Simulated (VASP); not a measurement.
# GaN: NMR shieldings, part 5 of 5

Wanted: the shieldings and field gradients at the nuclei of GaN. The cell is of the zinc-blende type, one of the forms listed for this formula. The start is a computed cell from the Materials Project.

VASP 6.6.1, plane waves and PAW; the level of theory is named at each step.

So far. Step 2 (Ground state): The cell has a gap of 1.72 eV on this mesh and a pressure of +5.0 GPa, which holds the misfit of the given cell and coordinates with this functional, and any error of cutoff, mesh and data sets. Spin-orbit coupling is left out, which can shift or reorder these edges. Step 4 (Another functional): Against the first run the largest change is -37.1 ppm, on Ga1.

### Step 5. Cell stretched (continued)

Level of this step: chemical shifts by linear response (GIPAW), PBE; plane waves and PAW (Ga_d, N) (VASP).

Parts of OUTCAR (step 5):

```text
   ENCUT  =  560.0 eV  41.16 Ry    6.42 a.u.   6.23  6.23  6.23*2*pi/ulx,y,z

   NELECT =      18.0000    total number of electrons

  Total       -0.2865476     -0.2865476     -0.2865476      0.0000000      0.0000000      0.0000000
  in kB      -19.2872772    -19.2872772    -19.2872772      0.0000000      0.0000000      0.0000000
  external PRESSURE =     -19.2872772 kB  Pullay stress =       0.0000000 kB

 POSITION                                       TOTAL-FORCE (eV/Angst)
 -----------------------------------------------------------------------------------
      0.00000      0.00000      0.00000        -0.000000     -0.000000     -0.000000
      1.14158      1.14158      1.14158         0.000000      0.000000      0.000000
 -----------------------------------------------------------------------------------
    total drift:                                0.000001      0.000001      0.000001

 Electric field gradients after diagonalization (V/A^2)
 (convention: |V_zz| > |V_xx| > |V_yy|)
----------------------------------------------------------------------
 ion       V_xx      V_yy      V_zz     asymmetry (V_yy - V_xx)/ V_zz
----------------------------------------------------------------------
   1       0.001     0.001    -0.003       0.000
   2      -0.000    -0.000     0.001       0.000
----------------------------------------------------------------------

  ORBITAL MAGNETIC SUSCEPTIBILITY, excluding core contribution
 -------------------------------------------------------------
  Approximate magnetic susceptibility, pGv (10^-6 cm^3/mole)
     1        -17.884863          0.000000          0.000000
     2          0.000000        -17.884863         -0.000000
     3          0.000000          0.000000        -17.884863
 -------------------------------------------------------------
  Approximate magnetic susceptibility, vGv (10^-6 cm^3/mole)
     1        -16.897362          0.000000          0.000000
     2          0.000000        -16.897362          0.000000
     3          0.000000          0.000000        -16.897362

  BDIR labels direction of applied magnetic field (i.e. B0)
  For BDIR==1, B0 along x-axis, etc.
  Induced field listed along cartesian directions for each BDIR
 ------------------------------------------------------------------------------------------
                 EXCLUDING G=0 CONTRIBUTION              INCLUDING G=0 CONTRIBUTION
 ------------------------------------------------------------------------------------------
  ion  BDIR            X           Y           Z                X           Y           Z
          (   iso_shield        span        skew ) (   iso_shield        span        skew )
 ------------------------------------------------------------------------------------------
    1     1    1372.0502     -0.0000      0.0000        1384.7051     -0.0000      0.0000
          2      -0.0000   1372.0502      0.0000          -0.0000   1384.7051      0.0000
          3      -0.0000     -0.0000   1372.0502          -0.0000     -0.0000   1384.7051
          (    1372.0502      0.0000      0.0000 ) (    1384.7051      0.0000      0.0000 )

    2     1      92.3628      0.0000     -0.0000         105.0177      0.0000     -0.0000
          2       0.0000     92.3628     -0.0000           0.0000    105.0177     -0.0000
          3       0.0000      0.0000     92.3628           0.0000      0.0000    105.0177
          (      92.3628      0.0000      0.0000 ) (     105.0177      0.0000      0.0000 )
 ------------------------------------------------------------------------------------------

[... 5 parts as in an earlier step ...]

[... 6 further parts left out ...]
```

Numbers from this step:

| Property | Result |
| --- | --- |
| free energy (TOTEN) | -12.15 eV |
| Fermi energy | 4.980 eV |
| pressure | -1.929 GPa |
| gap on the k-mesh | 1.470 eV |
| least direct gap on the k-mesh | 1.470 eV |

Valence and core; the G = 0 term is that of a spherical sample. NMR shielding, by row:

```csv
atom,isotropic shielding (ppm),span (ppm),skew,isotropic shielding without the G = 0 term (ppm)
Ga1,1385,0,-,1372
N2,105,0,-,92.36
```

Electric field gradients, by row:

```csv
atom,Vxx (V/Å²),Vyy (V/Å²),Vzz (V/Å²),asymmetry
Ga1,0.001,0.001,-0.003,-
N2,0,0,0.001,-
```

Against the first run the largest change is +28.5 ppm, on Ga1.

### Step 6. Atoms moved

The atoms are moved at random, which breaks the symmetry and shows how shieldings follow the geometry.

Input file INCAR:

```
SYSTEM = GaN
PREC = Accurate
ENCUT = 560
EDIFF = 1E-09
NELM = 100
ISMEAR = 0
SIGMA = 0.01
LREAL = .FALSE.
ALGO = Normal
GGA = PE
NBANDS = 15
LWAVE = .FALSE.
LCHARG = .FALSE.
KPAR = 2
LCHIMAG = .TRUE.
LEFG = .TRUE.
DQ = 0.001
ICHIBARE = 1
LNMR_SYM_RED = .TRUE.
```

Input file POSCAR:

```
GaN
1.0
    0.0000000000      2.2535006075      2.2535006075
    2.2535006075      0.0000000000      2.2535006075
    2.2535006075      2.2535006075      0.0000000000
Ga N
1 1
Direct
   -0.0000040000     -0.0009780000      0.0006670000
    0.2452550000      0.2539210000      0.2528650000
```

Input file KPOINTS:

```
Automatic mesh
0
Gamma
16 16 16
0 0 0
```

Potentials, in the order of the species: Ga_d and N (PBE family, release 64).

Started as:

```console
$ mpirun -np 2 vasp_std
```

What it wrote:

```text
[... set-up lines as in an earlier step ...]
 entering main loop
       N       E                     dE             d eps       ncg     rms          rms(c)
DAV:   1     0.871047015741E+02    0.87105E+02   -0.98903E+03 68447   0.225E+03
DAV:   2    -0.763437279388E+01   -0.94739E+02   -0.88242E+02 70508   0.352E+02
DAV:   3    -0.140581776917E+02   -0.64238E+01   -0.63926E+01 69400   0.788E+01
DAV:   4    -0.141418764273E+02   -0.83699E-01   -0.83677E-01 77943   0.967E+00
[...]
DAV:  16    -0.121381560571E+02   -0.82973E-08   -0.12096E-10 48427   0.268E-04    0.521E-05
DAV:  17    -0.121381560586E+02   -0.15266E-08   -0.43697E-11 40202   0.739E-05    0.999E-06
DAV:  18    -0.121381560588E+02   -0.17826E-09   -0.10123E-11 37626   0.365E-05
ion   1
     0.0000000     0.0002584     0.0104428    -0.0002855    -0.0037323     0.0003823
     0.0000481     0.0002584     0.0104428    -0.0002855    -0.0037323     0.0003823
     0.0000628     0.0002584     0.0104428    -0.0002855    -0.0037323     0.0003823
     0.0000820     0.0002584     0.0104428    -0.0002855    -0.0037323     0.0003823
     0.0001070     0.0002584     0.0104428    -0.0002855    -0.0037323     0.0003823

     0.0000000    -0.1981402    -7.3082493     0.0566985     2.6206992    -0.0759116
     0.0000481    -0.1981330    -7.3079917     0.0566963     2.6206068    -0.0759086
     0.0000628    -0.1981295    -7.3078687     0.0566953     2.6205627    -0.0759072
     0.0000820    -0.1981243    -7.3076822     0.0566937     2.6204958    -0.0759050
     0.0001070    -0.1981165    -7.3074009     0.0566912     2.6203949    -0.0759018

ion   2
     0.0000000    -0.0027434     0.1111498     0.0009543    -0.0395094    -0.0012767
     0.0000281    -0.0027434     0.1111498     0.0009543    -0.0395094    -0.0012767
     0.0000381    -0.0027434     0.1111498     0.0009543    -0.0395094    -0.0012767
     0.0000517    -0.0027434     0.1111498     0.0009543    -0.0395094    -0.0012767
     0.0000701    -0.0027434     0.1111498     0.0009543    -0.0395094    -0.0012767

     0.0000000    -0.0024646     0.3812078     0.0010374    -0.1359237    -0.0013867
     0.0000281    -0.0024646     0.3812078     0.0010374    -0.1359237    -0.0013867
     0.0000381    -0.0024646     0.3812077     0.0010374    -0.1359236    -0.0013867
     0.0000517    -0.0024646     0.3812076     0.0010374    -0.1359236    -0.0013867
     0.0000701    -0.0024646     0.3812075     0.0010374    -0.1359236    -0.0013867

   1 F= -.12138156E+02 E0= -.12138156E+02  d E =-.134365E-65
DAV:   1    -0.838506064184E+02   -0.83851E+02    0.00000E+00     0   0.000E+00
DAV:   2    -0.838506064184E+02    0.00000E+00    0.00000E+00     0   0.000E+00
BDIR= 1  IDIR= 2  IQ= -1
DAV:   1    -0.167697983548E+03   -0.16770E+03   -0.12404E-02 84612   0.998E-01
DAV:   2    -0.167698036434E+03   -0.52885E-04   -0.52885E-04 64717   0.214E-01
DAV:   3    -0.167698037104E+03   -0.67052E-06   -0.67053E-06 98940   0.224E-02
DAV:   4    -0.167698037106E+03   -0.15486E-08   -0.15527E-08 67592   0.102E-03
DAV:   5    -0.167698037106E+03   -0.22595E-10   -0.19851E-10 70321   0.120E-04
       N       E                     dE             d eps       ncg     rms
RMM:   1    -0.301919064586E+02   -0.30192E+02   -0.25771E+02 74487   0.199E+02
RMM:   2    -0.427554316996E+02   -0.12564E+02   -0.56704E+01128851   0.337E+01
RMM:   3    -0.447583052551E+02   -0.20029E+01   -0.82932E+00131045   0.948E+00
RMM:   4    -0.449323149202E+02   -0.17401E+00   -0.47124E-01130761   0.233E+00
[...]
RMM:   9    -0.449521615311E+02   -0.27532E-05   -0.12457E-05132790   0.714E-03
RMM:  10    -0.449521619001E+02   -0.36904E-06   -0.74506E-07128982   0.239E-03
RMM:  11    -0.449521619368E+02   -0.36671E-07   -0.14973E-07121246   0.860E-04
```

Wall time 33 min (2 MPI ranks of AMD EPYC 7R43, shared host).

The run was cut off at its time limit.

More ranks or a longer limit would be the way on.

### Step 7. Summary

This step: chemical shifts by linear response (GIPAW), PBE, LDA; plane waves and PAW (VASP 6.6.1).

No new run; the numbers come from the runs before.

Isotropic shieldings. Cost is wall time times ranks on a shared host. Shieldings by setting:

```csv
run,ENCUT (eV),k mesh,Ga1 a (ppm),N2 d (ppm),cost (core minutes)
first run,560,16x16x16,1356,121.3,46.74
another functional,560,16x16x16,1319,114.3,58.71
```

### Step 8. Outcome

```
Ga, isotropic shielding : 1356.2 ppm
N, isotropic shielding  : 121.3 ppm
```

At PBE the isotropic shieldings are Ga 1356.2 ppm; N 121.3 ppm. In the first run all tensors are isotropic to 0.5 ppm, as the cubic site symmetry asks. In the undistorted cell the field gradients vanish by symmetry; what its table shows is numerical noise. Against the first shielding run, the one with another functional moves the shieldings by at most 37 ppm. Shifts were not obtained, since a shift is the shielding of a reference compound, computed alike, less these values. The G = 0 term is the part set by the sample's shape, taken here for a sphere. No finer mesh was run. The cell is of the zinc-blende type, one of the forms listed for this formula. The given cell is kept, although it stands at +5.0 GPa at PBE and ENCUT = 560 eV, which holds the mismatch of the given cell with this functional and any basis-set error.

[Lines on the potential files, build, host, timing and source positions are cut from VASP's logs without a mark.]

[Logs are printed without paths, hosts, clocks, repeated set-up lines and the standing remarks that a program may print on its own settings, such as how far it seeks lower states.]

[Hosts, paths, dates, database ids (printed as entryN), source tags and the programs' standing remarks are cut or masked in the printed files.]
